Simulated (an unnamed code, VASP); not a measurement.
# Cross-check of HfS2 between VASP and the unnamed code, part 2 of 2

Wanted: the spread between two codes on one cell, functional and k mesh. The structure shown is the start of the unnamed-code relaxation below; VASP solves that cell, so the two are compared at the walk's first step.

VASP 6.6.1 and the unnamed code.

So far. Step 4 (Differences): The forces differ by 24 meV/Å r.m.s., which is 36.5 % of the r.m.s. force of 0.066 eV/Å (both taken over all components).

### 6. VASP: single point, PBEsol, start cell, pair 2

Level of this step: PBEsol; plane waves and PAW (Hf_pv, S) (VASP).

The same cell, functional and mesh now go to VASP, with its own data sets.

INCAR

```
SYSTEM = HfS2
PREC = Accurate
ENCUT = 400
EDIFF = 1E-06
NELM = 120
ISMEAR = 0
SIGMA = 0.01
LREAL = .FALSE.
ALGO = Normal
GGA = PS
NBANDS = 17
LASPH = .TRUE.
LORBIT = 11
LWAVE = .FALSE.
LCHARG = .FALSE.
ISIF = 2
GGA_COMPAT = .FALSE.
EFERMI = MIDGAP
KPAR = 2
```

POSCAR

```
HfS2
1.0
    3.6109790000      0.0000000000      0.0000000000
   -1.8054890000      3.1271990000      0.0000000000
    0.0000000000      0.0000000000      5.9759070000
Hf S
1 2
Direct
    0.0000000000      0.0000000000      0.0000000000
    0.6666665353      0.3333334399      0.7562915554
    0.3333333476      0.6666668798      0.2437086119
```

KPOINTS

```
Automatic mesh
0
Gamma
9 9 6
0 0 0
```

The projector-augmented-wave data sets are Hf_pv and S (PBE family, release 64).

On the command line:

```console
$ mpirun -np 2 vasp_std
```

Numbers of over 12 decimals in the logs are rounded to 6 here.

The log of the run:

```text
[banner, memory and clock lines left out]
running    2 mpi-ranks, on    1 nodes
[...]
[... a notice as in an earlier step ...]

 LDA part: xc-table for (Slater+PW92), standard interpolation
 POSCAR, INCAR and KPOINTS ok, starting setup
[...]
entering main loop
       N       E                     dE             d eps       ncg     rms          rms(c)
DAV:   1     0.783036127152E+02    0.78304E+02   -0.95890E+03  2124   0.933E+02
DAV:   2    -0.211612187205E+02   -0.99465E+02   -0.96550E+02  2757   0.218E+02
DAV:   3    -0.256696560463E+02   -0.45084E+01   -0.44965E+01  2886   0.422E+01
DAV:   4    -0.257226602319E+02   -0.53004E-01   -0.52979E-01  2914   0.531E+00
[...]
DAV:  12    -0.240568500575E+02    0.18709E-04   -0.64544E-05  2516   0.436E-02    0.236E-02
DAV:  13    -0.240568521224E+02   -0.20649E-05   -0.62351E-06  2836   0.149E-02    0.767E-03
DAV:  14    -0.240568522406E+02   -0.11824E-06   -0.29369E-07  1568   0.337E-03
   1 F= -.24056852E+02 E0= -.24056852E+02  d E =0.000000E+00
```

Parts of OUTCAR (step 6):

```text
  Total       -0.8427609     -0.8427606     -0.7213078     -0.0000001      0.0000000     -0.0000000
  in kB      -20.0092431    -20.0092361    -17.1256436     -0.0000032      0.0000000     -0.0000000
  external PRESSURE =     -19.0480409 kB  Pullay stress =       0.0000000 kB

 POSITION                                       TOTAL-FORCE (eV/Angst)
 -----------------------------------------------------------------------------------
      0.00000      0.00000      0.00000        -0.000000      0.000000      0.000000
      1.80549      1.04240      4.51953         0.000000     -0.000000      0.233890
      0.00000      2.08480      1.45638        -0.000000      0.000000     -0.233890
 -----------------------------------------------------------------------------------
    total drift:                                0.000524     -0.000524     -0.000534

  FREE ENERGIE OF THE ION-ELECTRON SYSTEM (eV)
  ---------------------------------------------------
  free  energy   TOTEN  =       -24.0568522406 eV

  energy  without entropy=      -24.0568522406  energy(sigma->0) =      -24.05685224

[... 1 part as in an earlier step ...]

[... 2 further parts left out ...]
[key lines of the parts left out:]
E-fermi :   3.5933
```

The run ends at a pressure of -1.90 GPa, with forces up to 0.23 eV/Å.

### 7. Side by side

What differs besides the data sets and the points named for the pairs above, as far as they apply: the data sets hold 38 valence electrons in the unnamed code (on its PAW soft_1 files) and 22 in VASP. Total energies have different zeros and are not compared.

Forces (eV/Å; atoms numbered as in POSCAR):

| atom | unnamed code x, y, z | VASP x, y, z |
| --- | --- | --- |
| Hf1 | 0.000, 0.000, 0.000 | 0.000, 0.000, 0.000 |
| S2 | 0.000, 0.000, 0.181 | 0.000, 0.000, 0.234 |
| S3 | 0.000, 0.000, -0.181 | 0.000, 0.000, -0.234 |

The forces differ by 25 meV/Å r.m.s., which is 22.4 % of the r.m.s. force of 0.110 eV/Å (both taken over all components).

### 8. The unnamed code: relaxation, PBEsol

The two programs are compared at the cell with which this relaxation starts, whose forces are those of its first step. The cell compared in this pair holds 64.49 Å³, against 67.48 Å³ for the pair before.

The structure compared here is the start of the unnamed-code relaxation; VASP solves that cell, so the two are compared at the walk's first step.

input.yaml

```yaml
crystal:
  lattice:
    - [3.5568059907, 0.0, 0.0]
    - [-1.7784029954, 3.0802843443, 0.0]
    - [0.0, 0.0, 5.8862553075]
  atoms:
    - { symbol: Hf, position: [0.0, 0.0, 0.0] }
    - { symbol: S, position: [0.6666666667, 0.3333333333, 0.7562914222] }
    - { symbol: S, position: [0.3333333333, 0.6666666667, 0.2437085778] }
kpoints:
  mp_grid: { grid: [9, 9, 6] }
hamiltonian:
  xc: pbesol
  pseudopotentials: { kind: paw, paw: { folder: soft_1 }, xc_functional: pbe }
scf:
  occupations: { method: fixed }
  lower_state_search: "off"
output:
  forces: true
  stress: true
  eigenvalues: true
relax:
  adjacent_minimum: "off"
  f_tol: 0.001
  max_steps: 60
  cell: { stress_tol: 0.01, fix: [volume] }
```

On the command line:

```console
$ dft run input.yaml --threads 18 --pin off --max-ram 92160MiB --backend cuda --events-out ev --progress --plain --runs-dir out --max-vram 78GiB
```

The log of the run:

```text
[...]
Crystal: 3 atoms, lattice volume = 64.490 Å³
Basis set: ecut = 420 eV, 1273 PW (Γ), exchange–correlation on 48×48×80 points (8 copies of the dense FFT grid, shifted against one another)
Bands: 23, of which v1, the nominal top of the filled ones, is band 19 counted from 1 (18 counted from 0)
Symmetry: 12 space group operations
[...]
cell:  # Å, volume = 64.4897 Å³
    - [3.581779, 2.9070148314697776e-11, -1.466665706916883e-18]
    - [-1.790890, 3.101912, 1.1307387318614582e-18]
    - [-2.4272251070857557e-18, 7.59420949321609e-19, 5.804460]
  atoms:
    - { symbol: Hf, position: [0, 0, 1.1665504468224023e-18] }
    - { symbol: S, position: [0.666667, 0.333333, 0.749814] }
    - { symbol: S, position: [0.333333, 0.666667, 0.250186] }
[key lines of the parts left out:]
SCF converged after 7 iterations
Free energy (F): -17373.344554 eV
Fermi energy:    9.004389 eV
P = ⅓ Tr σ = 0.6128 GPa (6.128 kbar)
```

The job ended after 5.6 s (1 × NVIDIA GB200 (shared by up to 2 runs) with 18 threads of Arm Neoverse V2, shared host; peak memory 1.1 GiB).

### 9. VASP: single point, PBEsol, start cell, pair 3

The same cell, functional and mesh now go to VASP, with its own data sets.

INCAR is that of step 6.

POSCAR

```
HfS2
1.0
    3.5568060000      0.0000000000      0.0000000000
   -1.7784030000      3.0802840000      0.0000000000
    0.0000000000      0.0000000000      5.8862550000
Hf S
1 2
Direct
    0.0000000000      0.0000000000      0.0000000000
    0.6666666126      0.3333332251      0.7562913941
    0.3333333874      0.6666667749      0.2437086059
```

KPOINTS is that of step 6.

On the command line:

```console
$ mpirun -np 2 vasp_std
```

The log of the run:

```text
[... set-up lines as in an earlier step ...]
 entering main loop
       N       E                     dE             d eps       ncg     rms          rms(c)
DAV:   1     0.764433765459E+02    0.76443E+02   -0.96056E+03  2124   0.941E+02
DAV:   2    -0.213745582926E+02   -0.97818E+02   -0.94985E+02  2783   0.218E+02
DAV:   3    -0.255565818142E+02   -0.41820E+01   -0.41707E+01  2841   0.412E+01
DAV:   4    -0.256040638337E+02   -0.47482E-01   -0.47461E-01  2860   0.509E+00
[...]
DAV:  12    -0.240492542150E+02    0.21053E-04   -0.76757E-05  2478   0.485E-02    0.249E-02
DAV:  13    -0.240492559203E+02   -0.17053E-05   -0.56585E-06  2848   0.148E-02    0.562E-03
DAV:  14    -0.240492560532E+02   -0.13291E-06   -0.28232E-07  1567   0.332E-03
   1 F= -.24049256E+02 E0= -.24049256E+02  d E =0.000000E+00
```

OUTCAR, selected parts (step 9):

```text
  Total        1.1739627      1.1739625      1.0155222      0.0000000      0.0000000      0.0000000
  in kB       29.1658662     29.1658595     25.2295791      0.0000000      0.0000000      0.0000000
  external PRESSURE =      27.8537683 kB  Pullay stress =       0.0000000 kB

 POSITION                                       TOTAL-FORCE (eV/Angst)
 -----------------------------------------------------------------------------------
      0.00000      0.00000      0.00000        -0.000000      0.000000      0.000000
      1.77840      1.02676      4.45172         0.000000      0.000000     -0.344169
     -0.00000      2.05352      1.43453        -0.000000     -0.000000      0.344169
 -----------------------------------------------------------------------------------
    total drift:                                0.000000     -0.000000     -0.000000

  FREE ENERGIE OF THE ION-ELECTRON SYSTEM (eV)
  ---------------------------------------------------
  free  energy   TOTEN  =       -24.0492560532 eV

  energy  without entropy=      -24.0492560532  energy(sigma->0) =      -24.04925605

[... 1 part as in an earlier step ...]

[... 2 further parts left out ...]
[key lines of the parts left out:]
E-fermi :   3.9796
```

The run ends at a pressure of 2.79 GPa, with forces up to 0.34 eV/Å.

### 10. Side by side

What differs besides the data sets and the points named for the pairs above, as far as they apply: the data sets hold 38 valence electrons in the unnamed code (on its PAW soft_1 files) and 22 in VASP. Total energies have different zeros and are not compared.

Forces (eV/Å; atoms numbered as in POSCAR):

| atom | unnamed code x, y, z | VASP x, y, z |
| --- | --- | --- |
| Hf1 | 0.000, 0.000, 0.000 | 0.000, 0.000, 0.000 |
| S2 | 0.000, 0.000, -0.395 | 0.000, 0.000, -0.344 |
| S3 | 0.000, 0.000, 0.395 | 0.000, 0.000, 0.344 |

The forces differ by 24 meV/Å r.m.s., which is 14.7 % of the r.m.s. force of 0.162 eV/Å (both taken over all components).

### 11. What came out

| Property | Result |
| --- | --- |
| r.m.s. force difference (single point, PBEsol, start cell, pair 1) | 24 meV/Å |
| r.m.s. force difference (single point, PBEsol, start cell, pair 2) | 25 meV/Å |
| r.m.s. force difference (single point, PBEsol, start cell, pair 3) | 24 meV/Å |

What this shows: The r.m.s. force difference is 25 meV/Å (single point, PBEsol, start cell, pair 2), beyond the 12 meV/Å picked in this series as the mark of a large difference. The data sets hold unlike numbers of valence electrons (38 in the unnamed code and 22 in VASP), so part of the differences may come from the potentials. What causes the difference of the single point, PBEsol, start cell, pair 1 pair stays open here. What causes the difference of the single point, PBEsol, start cell, pair 2 pair stays open here. What causes the difference of the single point, PBEsol, start cell, pair 3 pair stays open here. 7 further pairs of this series are not shown here. Such differences can come from data sets, numerical settings and the points named under the comparisons, not from the functional's error against experiment.

[Lines on the potential files, build, host, timing and source positions are cut from VASP's logs without a mark.]

[Logs are printed without paths, hosts, clocks, repeated set-up lines and the standing remarks that a program may print on its own settings, such as how far it seeks lower states.]

[Hosts, paths, dates, database ids (printed as entryN), source tags and the programs' standing remarks are cut or masked in the printed files.]

[VASP runs that did not converge can be left out without a line of their own.]
